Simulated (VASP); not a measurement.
Here is a VASP 6.6.1 calculation.

INCAR

```
SYSTEM = VS2
PREC = Accurate ; ENCUT = 520
EDIFF = 1E-6 ; ISMEAR = 0
SIGMA = 0.05 ; LREAL = .False.
LASPH = .True. ; NELM = 100
ALGO = Fast ; ISIF = 2
LWAVE = .False. ; LCHARG = .True.
ISPIN = 2 ; MAGMOM = 0 0 0 0 2 2
LORBIT = 11 ; LMAXMIX = 4
LDIPOL = .True. ; IDIPOL = 3
DIPOL = 0.5 0.5 0.500 ; GGA = PE
LELF = .True. ; LVHAR = .True.
LVACPOTAV = .True.
```

Contents of KPOINTS:

```
regular mesh
0
Gamma
  9 9 1
  0 0 0
```

File POSCAR:

```
VS2
1.0
    3.2685498831      0.0000000000      0.0000000000
   -1.6342749416      2.8306472324      0.0000000000
    0.0000000000      0.0000000000     23.9874843585
S V
4 2
Direct
    0.0000000000      0.0000000000      0.3126630491
    0.3333333333      0.6666666667      0.4313141839
    0.6666666667      0.3333333333      0.5686858161
    0.0000000000      0.0000000000      0.6873369509
    0.6666666667      0.3333333333      0.3719886165
    0.3333333334      0.6666666667      0.6280113835
```

Potentials or basis: VASP PAW PBE potentials, release 64 (S, V_sv).

Launch:

```sh
$ cat potpaw_PBE.64/S/POTCAR potpaw_PBE.64/V_sv/POTCAR > POTCAR
$ mpirun -np 1 vasp_std > vasp.out
```

Task: Predict the work function of the upper face.

Result: 5.50 eV.

Task: Predict the work function of the lower face.

Result: 5.50 eV.

Task: What does it give for the net moment?

Result: 1.48 μB per cell.

Task: Predict the largest force.

Result: 0.216 eV/Å.

Forces in eV/Å, atoms in the order of the input:
```
S    0.000  0.000 -0.216
S    0.000  0.000  0.137
S    0.000  0.000 -0.137
S    0.000  0.000  0.216
V    0.000  0.000  0.024
V    0.000  0.000 -0.024
```

The VASP run behind this took 2.9 min of wall time on one MPI rank of AMD EPYC 9R45 (Zen 5). The host was shared, so the time is rough.
